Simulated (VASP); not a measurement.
# Al16HNO23 (a cell with a defect) in VASP: a series of runs

Aim: see how the results for Al16HNO23 (a cell with a defect) move with the level of theory and the settings. Levels: PBE, r2SCAN. Tasks: single point.

Everything below comes from runs of VASP 6.6.1. Logs are shortened: lines on timing, memory, paths and dates and some standing lists are left out, and cuts for length are marked.

## Step 1: The cell of the first run

The cell holds a defect, 41 atoms: a = 5.181 Å, b = 10.361 Å, c = 10.361 Å, α = 55.29°, β = 55.29°, γ = 55.29°.

## Step 2: Single point, PBE

INCAR reads:

```
SYSTEM = Al16HNO23
PREC = Accurate
ENCUT = 520
EDIFF = 1E-7
ISMEAR = 0
SIGMA = 0.01
LREAL = Auto
LASPH = .True.
NELM = 60
ALGO = Normal
ISIF = 2
LWAVE = .False.
LCHARG = .True.
GGA = PE
LELF = .True.
LVHAR = .True.
NBANDS = 122
```

KPOINTS reads:

```
Automatic mesh
0
Gamma
  1 1 1
  0.25 0.25 0.25
```

POSCAR reads:

```
Al16HNO23
1.0
    2.4039417600      1.3879164200      4.3742070900
   -4.8078835200      2.7758328500      8.7484141900
    0.0000000000     -5.5516656900      8.7484141900
Al O N H
16 23 1 1
Direct
    0.6452023479      0.3279700118      0.3250417843
    0.8582534846      0.4287990634      0.4237314010
    0.1490312796      0.0772218193      0.0748789928
    0.3489858012      0.1796263610      0.1778471732
    0.6601009709      0.3253857903      0.8313623424
    0.8511585276      0.4321911489      0.9292158804
    0.1441006578      0.0756576229      0.5754617171
    0.3505952345      0.1767995586      0.6750405406
    0.6419426126      0.8271934290      0.3255870213
    0.8455293661      0.9326672575      0.4251709314
    0.1450385094      0.5787087141      0.0751738125
    0.3488380612      0.6808435393      0.1761341629
    0.6441497386      0.8285052462      0.8251445722
    0.8508943458      0.9292175749      0.9270020365
    0.1392083328      0.5856859211      0.5676572998
    0.3452666649      0.6741497261      0.6809740415
    0.4408438927      0.0313776738      0.3758178230
    0.9417902294      0.1294290070      0.2782228411
    0.0550552355      0.3788258791      0.2231111875
    0.7503434823      0.2253056239      0.0308558407
    0.2534078245      0.2783395666      0.4717321996
    0.5542855179      0.4759698532      0.1267210712
    0.4425008454      0.0325542697      0.8750682130
    0.9451157354      0.1266102591      0.7807341133
    0.0605184471      0.3778049289      0.7233597128
    0.7491689575      0.2224747645      0.5281765840
    0.2509227447      0.2820208999      0.9741831657
    0.4382342080      0.5321066988      0.3736180368
    0.9404523879      0.6296308515      0.2774467099
    0.0521559538      0.8793626817      0.2228259670
    0.7473177755      0.7262882746      0.0289591750
    0.2405675427      0.7843451425      0.4712889330
    0.5538896711      0.9758141731      0.1257827875
    0.4432735109      0.5316731881      0.8791754473
    0.9344291111      0.6308955583      0.7801104251
    0.0539175014      0.8771753463      0.7233805939
    0.7403761894      0.7248297896      0.5287970808
    0.2471296058      0.7823212919      0.9734864764
    0.5530506167      0.9739737062      0.6260971015
    0.5565437088      0.4670661173      0.6290192094
    0.4488965667      0.3798208721      0.6872480959
```

Potentials or basis: VASP PAW PBE potentials, release 64 (Al, O, N, H).

On the command line:

```bash
$ cat potpaw_PBE.64/Al/POTCAR potpaw_PBE.64/O/POTCAR potpaw_PBE.64/N/POTCAR potpaw_PBE.64/H/POTCAR > POTCAR
$ mpirun -np 1 vasp_std > vasp.out
```

OUTCAR:

```text
SYSTEM = Al16HNO23
   PREC = Accurate
   ENCUT = 520
   EDIFF = 1E-7
   ISMEAR = 0
   LREAL = Auto
   LASPH = .True.
   NELM = 60
   ISIF = 2
   GGA = PE

 ion  position               nearest neighbor table
   1  0.645  0.328  0.325-  21 1.87  22 1.87  18 1.88  28 1.97  26 1.98  19 2.00   2 2.68   8 2.81
                             4 2.82  12 2.83   2 3.22   6 3.23  10 3.24
   2  0.858  0.429  0.424-  29 1.87  21 1.87  40 1.90  19 1.96  26 2.03  28 2.04   1 2.68  11 2.79
                             7 2.83  15 2.88   1 3.22   9 3.25   5 3.35
   3  0.149  0.077  0.075-  20 1.87  23 1.88  30 1.88  33 1.97  18 1.99  27 2.00   4 2.67  10 2.81
                            14 2.81   6 2.84  12 3.24   4 3.27   8 3.28
   4  0.349  0.180  0.178-  17 1.87  19 1.87  20 1.89  27 1.97  18 1.98  33 1.99   3 2.67   5 2.79
                             1 2.82   9 2.82   7 3.24  11 3.26   3 3.27
   5  0.660  0.325  0.831-  24 1.89  27 1.91  20 1.92  40 1.93  25 1.95  34 1.98  41 1.99   6 2.63
                             8 2.79   4 2.79  16 2.81  14 3.27   6 3.31   2 3.35
   6  0.851  0.432  0.929-  22 1.85  35 1.86  27 1.88  34 1.99  20 2.01  25 2.02   5 2.63  11 2.82
                             3 2.84  15 2.89   1 3.23  13 3.23   5 3.31
   7  0.144  0.076  0.575-  36 1.87  26 1.87  17 1.87  39 1.99  21 1.99  24 2.01   8 2.66  10 2.81
                            14 2.81   2 2.83   4 3.24   8 3.25  16 3.28
   8  0.351  0.177  0.675-  26 1.88  23 1.88  25 1.90  24 1.96  39 1.97  21 1.97   7 2.66   5 2.79
                            13 2.79   1 2.81   7 3.25   3 3.28  15 3.34
   9  0.642  0.827  0.326-  29 1.87  33 1.87  32 1.87  37 1.97  17 1.99  30 2.00  10 2.68   4 2.82
                            12 2.83  16 2.85   2 3.25  10 3.25  14 3.25
  10  0.846  0.933  0.425-  32 1.86  18 1.87  39 1.87  17 1.97  30 1.98  37 2.03   9 2.68  15 2.78
                             7 2.81   3 2.81   1 3.24   9 3.25  13 3.27
  11  0.145  0.579  0.075-  34 1.86  31 1.87  19 1.88  29 1.97  38 1.99  22 2.00  12 2.67   2 2.79
                            14 2.81   6 2.82  16 3.24  12 3.26   4 3.26
  12  0.349  0.681  0.176-  28 1.86  31 1.87  30 1.87  38 1.98  22 1.99  29 1.99  11 2.67  13 2.81
                             1 2.83   9 2.83  15 3.20   3 3.24  11 3.26
  13  0.644  0.829  0.825-  35 1.86  38 1.87  39 1.87  36 1.98  23 1.99  31 1.99  14 2.68   8 2.79
                            12 2.81  16 2.81   6 3.23  14 3.24  10 3.27
  14  0.851  0.929  0.927-  24 1.87  38 1.87  33 1.88  31 1.98  36 1.99  23 1.99  13 2.68  11 2.81
                             3 2.81   7 2.81  13 3.24   9 3.25   5 3.27
  15  0.139  0.586  0.568-  37 1.85  28 1.87  25 1.92  32 1.95  41 2.00  35 2.03  40 2.06  16 2.67
                            10 2.78   2 2.88   6 2.89  12 3.20  16 3.25   8 3.34
  16  0.345  0.674  0.681-  34 1.88  37 1.89  36 1.89  35 1.96  40 2.02  32 2.03  15 2.67  13 2.81
                             5 2.81   9 2.85  11 3.24  15 3.25   7 3.28
  17  0.441  0.031  0.376-   4 1.87   7 1.87  10 1.97   9 1.99
  18  0.942  0.129  0.278-  10 1.87   1 1.88   4 1.98   3 1.99
  19  0.055  0.379  0.223-   4 1.87  11 1.88   2 1.96   1 2.00
  20  0.750  0.225  0.031-   3 1.87   4 1.89   5 1.92   6 2.01
  21  0.253  0.278  0.472-   1 1.87   2 1.87   8 1.97   7 1.99
  22  0.554  0.476  0.127-   6 1.85   1 1.87  12 1.99  11 2.00
[... 15 lines left out ...]
  38  0.247  0.782  0.973-  14 1.87  13 1.87  12 1.98  11 1.99
  39  0.553  0.974  0.626-  10 1.87  13 1.87   8 1.97   7 1.99
  40  0.557  0.467  0.629-  41 1.03   2 1.90   5 1.93  16 2.02  15 2.06
  41  0.449  0.380  0.687-  40 1.03   5 1.99  15 2.00

  LATTYP: Found a base centered monoclinic cell.
 ALAT       =    14.1357249055
 B/A-ratio  =     0.6802457681
 C/A-ratio  =     0.3664920511
 COS(beta)  =    -0.1016821385

  Lattice vectors:

 A1 = (   7.2118252800,  -1.3879164300,  -4.3742071000)
 A2 = (   2.4039417600,   6.9395821100,  -4.3742071000)
 A3 = (   2.4039417600,   1.3879164200,   4.3742070900)

Analysis of symmetry for initial positions (statically):
=====================================================================
 Subroutine PRICEL returns:
 Original cell was already a primitive cell.

 Routine SETGRP: Setting up the symmetry group for a
 base centered monoclinic supercell.

 Subroutine GETGRP returns: Found  1 space group operations
 (whereof  1 operations were pure point group operations)
 out of a pool of  4 trial point group operations.

The static configuration has the point symmetry C_1 .

Analysis of symmetry for dynamics (positions and initial velocities):
=====================================================================
 Subroutine PRICEL returns:
 Original cell was already a primitive cell.

 Routine SETGRP: Setting up the symmetry group for a
 base centered monoclinic supercell.

 Subroutine GETGRP returns: Found  1 space group operations
 (whereof  1 operations were pure point group operations)
 out of a pool of  4 trial point group operations.
[... 113 lines left out ...]
 Grid dimensions read from file:
 generate k-points for:    1    1    1

 Generating k-lattice:

  Cartesian coordinates                     Fractional coordinates (reciprocal lattice)
     0.207991728  0.120084080  0.076204287     1.000000000  0.000000000  0.000000000
    -0.103995864  0.060042040  0.038102144    -0.000000000  1.000000000  0.000000000
    -0.000000000 -0.120084080  0.038102144     0.000000000  0.000000000  1.000000000

  Length of vectors
     0.251967932  0.125983966  0.125983966

  Shift w.r.t. Gamma in fractional coordinates (k-lattice)
     0.250000000  0.250000000  0.250000000

 Subroutine IBZKPT returns following result:
 ===========================================

 Found      1 irreducible k-points:

 Following reciprocal coordinates:
            Coordinates               Weight
  0.250000  0.250000  0.250000      2.000000
   k-points           NKPTS =      1   k-points in BZ     NKDIM =      1   number of bands    NBANDS=    122
   number of dos      NEDOS =    301   number of ions     NIONS =     41
   total plane-waves  NPLWV = 256000
   dimension x,y,z NGX =    40 NGY =   80 NGZ =   80
   dimension x,y,z NGXF=    80 NGYF=  160 NGZF=  160
   ions per type =              16  23   1   1
   NGX,Y,Z   is equivalent  to a cutoff of  12.84, 12.84, 12.84 a.u.
   NGXF,Y,Z  is equivalent  to a cutoff of  25.67, 25.67, 25.67 a.u.
 SYSTEM =  Al16HNO23
   PREC   = accura    normal or accurate (medium, high low for compatibility)
   ISTART =      0    job   : 0-new  1-cont  2-samecut
   ICHARG =      2    charge: 1-file 2-atom 10-const
   ISPIN  =      1    spin polarized calculation?
   LNONCOLLINEAR =      F non collinear calculations
   LSORBIT =      F    spin-orbit coupling
   LASPH  =      T    aspherical Exc in radial PAW
   ENCUT  =  520.0 eV  38.22 Ry    6.18 a.u.   9.63 19.27 19.27*2*pi/ulx,y,z
   NELM   =     60;   NELMIN=  2; NELMDL= -5     # of ELM steps
   EDIFF  = 0.1E-06   stopping-criterion for ELM
   LREAL  =      T    real-space projection
   EDIFFG = 0.1E-05   stopping-criterion for IOM
   NSW    =      0    number of steps for IOM
   IBRION =     -1    ionic relax: 0-MD 1-quasi-New 2-CG
   NFREE  =      0    steps in history (QN), initial steepest desc. (CG)
   ISIF   =      2    stress and relaxation
   ISYM   =      2    0-nonsym 1-usesym 2-fastsym
   POTIM  = 0.5000    time-step for ionic-motion
   TEBEG  =    0.0;   TEEND  =   0.0 temperature during run
   PSTRESS=    0.0 pullay stress
   NELECT =     192.0000    total number of electrons
   NUPDOWN=      -1.0000    fix difference up-down
   EMIN   =  10.00;   EMAX   =-10.00  energy-range for DOS
   EFERMI =   0.00;   METHOD = LEGACY
   ISMEAR =     0;   SIGMA  =   0.01  broadening in eV -4-tet -1-fermi 0-gaus
   EFERMI_NEDOS =   21; number of points for ismear=-14 and -15
   IALGO  =     38    algorithm
   IMIX   =      4    mixing-type and parameters
     AMIX     =   0.40;   BMIX     =  1.00
     AMIX_MAG =   1.60;   BMIX_MAG =  1.00
  volume/ion in A,a.u.               =       8.54        57.65
  Fermi-wavevector in a.u.,A,eV,Ry     =   1.339808  2.531870 24.423628  1.795086
  Thomas-Fermi vector in A             =   2.468171
   LORBIT       =      0    0 simple, 1 ext, 2 COOP (PROOUT), +10 PAW based schemes
   GGA     = PE    functional components
   LHFCALC =     F    Hartree Fock is set to
   AEXX    =    0.0000 exact exchange contribution
   IVDW    =     0    specifies the selected vdW correction
   LEPSILON=     F    determine dielectric tensor
   LRPA    =     F    only Hartree local field effects (RPA)
 non-spin polarized calculation
 Gauss-broadening in eV      SIGMA  =   0.01
  energy-cutoff  :      520.00
  volume of cell :      350.27
 maximum number of plane-waves:      9444
 NGX is ok and might be reduce to    40
   NGX = 19   NGY = 39   NGZ = 39

 number of electron     191.9999999 magnetization

 Free energy of the ion-electron system (eV)
  ---------------------------------------------------
  ext. energy  EPLUGINS =         0.00000000
  ---------------------------------------------------
  free energy    TOTEN  =      -302.10895783 eV

  energy without entropy =     -302.10895783  energy(sigma->0) =     -302.10895783

 E-fermi :   6.2182     XC(G=0): -11.5753

 val. band max:        6.1601031377   @ k =   0.2500   0.2500   0.2500
 cond. band min:      12.6113970276   @ k =   0.2500   0.2500   0.2500
 fundamental gap:      6.4512938899
 Fermi energy:         6.2181556249

 k-point     1 :       0.2500    0.2500    0.2500
  band No.  band energies     occupation
      1     -12.9645      2.00000
      2     -12.0059      2.00000
      3     -11.9634      2.00000
      4     -11.9492      2.00000
      5     -11.9120      2.00000
      6     -11.8345      2.00000
[... 100 lines left out ...]
    107      15.6631      0.00000
    108      15.8157      0.00000
 [bands above 108 left out]

------------------------ aborting loop because EDIFF is reached ----------------------------------------

  FORCE on cell =-STRESS in cart. coord.  units (eV):
  Direction    XX          YY          ZZ          XY          YZ          ZX
  --------------------------------------------------------------------------------------
  -------------------------------------------------------------------------------------
  Total        4.8712223      4.0478559      6.0120461     -0.1944654     -2.1344932      1.5090482
  in kB       22.2818218     18.5155997     27.5001488     -0.8895188     -9.7635449      6.9026500
  external PRESSURE =      22.7658568 kB  Pullay stress =       0.0000000 kB

 VOLUME and BASIS-vectors are now :
 -----------------------------------------------------------------------------
  energy-cutoff  :      520.00
  volume of cell :      350.27
      direct lattice vectors                 reciprocal lattice vectors
     2.403941760  1.387916420  4.374207090     0.207991728  0.120084080  0.076204287
    -4.807883520  2.775832850  8.748414190    -0.103995864  0.060042040  0.038102144
     0.000000000 -5.551665690  8.748414190    -0.000000000 -0.120084080  0.038102144

 POSITION                                       TOTAL-FORCE (eV/Angst)
 -----------------------------------------------------------------------------------
     -0.02581      0.00135      8.53507         0.002307      0.001091     -0.006544
      0.00158      0.02904     11.21247        -0.007551     -0.007869      0.014262
     -0.01301      0.00549      1.98253        -0.004929     -0.001343     -0.005981
     -0.02468     -0.00437      4.65386         0.003608      0.000448      0.010262
      0.02243     -2.79606     13.00713        -0.005736      0.002923     -0.011404
     -0.03179     -2.77767     15.63330        -0.001349     -0.001387      0.011311
[... 33 lines left out ...]
     -0.90770     -1.42317     12.02345        -0.014688      0.009862      0.017331
     -0.74701     -2.13802     11.29873         0.004271     -0.018632     -0.031172
 -----------------------------------------------------------------------------------
    total drift:                               -0.005430      0.008055      0.023477

  FREE ENERGIE OF THE ION-ELECTRON SYSTEM (eV)
  ---------------------------------------------------
  free  energy   TOTEN  =      -302.1089578283 eV

  energy  without entropy=     -302.1089578283  energy(sigma->0) =     -302.10895783
```

Wall time 2.5 min (1 thread of Intel Xeon Platinum 8488C (Sapphire Rapids), shared host); peak memory 0.55 GiB.

What came out:

| Item | Value |
| --- | --- |
| Free energy | -302.1090 eV |
| Pressure | 2.3 GPa |
| Largest force | 0.037 eV/Å |
| Band gap on the k mesh | 6.45 eV |

Forces in eV/Å, atoms in the order of the input:
```
Al   0.002  0.001 -0.007
Al  -0.008 -0.008  0.014
Al  -0.005 -0.001 -0.006
Al   0.004  0.000  0.010
Al  -0.006  0.003 -0.011
Al  -0.001 -0.001  0.011
Al   0.003  0.003 -0.008
Al   0.003 -0.003  0.000
Al   0.002 -0.006 -0.011
Al   0.001 -0.003  0.007
Al   0.000 -0.002 -0.006
Al   0.001  0.003  0.004
Al   0.001  0.000 -0.011
Al   0.004  0.002  0.012
Al   0.005  0.003  0.001
Al   0.006  0.007  0.001
O   -0.004 -0.002  0.001
O   -0.003 -0.001  0.004
O    0.000  0.003  0.002
O    0.003 -0.004  0.000
O   -0.003  0.000 -0.002
O    0.003  0.000  0.001
O   -0.003  0.003 -0.003
O   -0.002 -0.001  0.001
O    0.001  0.005  0.001
O    0.001  0.000  0.000
O    0.000  0.002  0.000
O    0.001 -0.006  0.004
O   -0.006  0.000  0.006
O    0.002  0.005 -0.001
O   -0.001 -0.001 -0.002
O   -0.001  0.005 -0.001
O    0.003  0.000  0.001
O   -0.003 -0.002 -0.004
O    0.013  0.000  0.002
O    0.001  0.001  0.001
O   -0.002  0.000 -0.003
O   -0.003  0.005  0.002
O    0.002 -0.002  0.002
N   -0.015  0.010  0.017
H    0.004 -0.019 -0.031
```

Caveat: the k points lie up to 1.22 Å⁻¹ apart.

## Step 3: Single point, PBE

INCAR reads:

```
SYSTEM = Al16HNO23
PREC = Accurate
ENCUT = 520
EDIFF = 1E-7
ISMEAR = 0
SIGMA = 0.01
LREAL = Auto
LASPH = .TRUE.
NELM = 80
ALGO = Normal
ISIF = 2
LWAVE = .FALSE.
LCHARG = .TRUE.
GGA = PE
LELF = .TRUE.
LVHAR = .TRUE.
NBANDS = 122
```

KPOINTS is that of step 2.

POSCAR, as its differences from that of step 2:

```diff
@@ -2,5 +2,5 @@
 1.0
-    2.4039417600      1.3879164200      4.3742070900
-   -4.8078835200      2.7758328500      8.7484141900
-    0.0000000000     -5.5516656900      8.7484141900
+    2.4039417622      1.3879164235      4.3742070937
+   -4.8078835245      2.7758328471      8.7484141875
+    0.0000000000     -5.5516656942      8.7484141875
 Al O N H
```

Potentials or basis: VASP PAW PBE potentials, release 64 (Al, O, N, H).

On the command line:

```bash
$ cat potpaw_PBE.64/Al/POTCAR potpaw_PBE.64/O/POTCAR potpaw_PBE.64/N/POTCAR potpaw_PBE.64/H/POTCAR > POTCAR
$ mpirun -np 1 vasp_std > vasp.out
```

Run time: 2.5 min. Hardware: 1 thread of Intel Xeon Platinum 8488C (Sapphire Rapids), shared host; peak memory 0.55 GiB.

Results (log left out):

```
Free energy            : -302.1090 eV
Pressure               : 2.3 GPa
Largest force          : 0.037 eV/Å
Band gap on the k mesh : 6.45 eV
```

Forces on the atoms (eV/Å):
```
Al   0.002  0.001 -0.007
Al  -0.008 -0.008  0.014
Al  -0.005 -0.001 -0.006
Al   0.004  0.000  0.010
Al  -0.006  0.003 -0.011
Al  -0.001 -0.001  0.011
Al   0.003  0.003 -0.008
Al   0.003 -0.003  0.000
Al   0.002 -0.006 -0.011
Al   0.001 -0.003  0.007
Al   0.000 -0.002 -0.006
Al   0.001  0.003  0.004
Al   0.001  0.000 -0.011
Al   0.004  0.002  0.012
Al   0.005  0.003  0.001
Al   0.006  0.007  0.001
O   -0.004 -0.002  0.001
O   -0.003 -0.001  0.004
O    0.000  0.003  0.002
O    0.003 -0.004  0.000
O   -0.003  0.000 -0.002
O    0.003  0.000  0.001
O   -0.003  0.003 -0.003
O   -0.002 -0.001  0.001
O    0.001  0.005  0.001
O    0.001  0.000  0.000
O    0.000  0.002  0.000
O    0.001 -0.006  0.004
O   -0.006  0.000  0.006
O    0.002  0.005 -0.001
O   -0.001 -0.001 -0.002
O   -0.001  0.005 -0.001
O    0.003  0.000  0.001
O   -0.003 -0.002 -0.004
O    0.013  0.000  0.002
O    0.001  0.001  0.001
O   -0.002  0.000 -0.003
O   -0.003  0.005  0.002
O    0.002 -0.002  0.002
N   -0.015  0.010  0.017
H    0.004 -0.019 -0.031
```

Stress tensor (GPa, compression positive):
```
 2.23 -0.09  0.69
-0.09  1.85 -0.98
 0.69 -0.98  2.75
```

Levels at points of the mesh, in eV from the valence-band top:
```
           k point  band 94  band 95  band 96  band 97  band 98  band 99
(0.25, 0.25, 0.25)    -0.50    -0.31     0.00     6.45     8.49     8.74
```

Caveat: the k points lie up to 1.22 Å⁻¹ apart.

(Continued in part 2 of 3.)
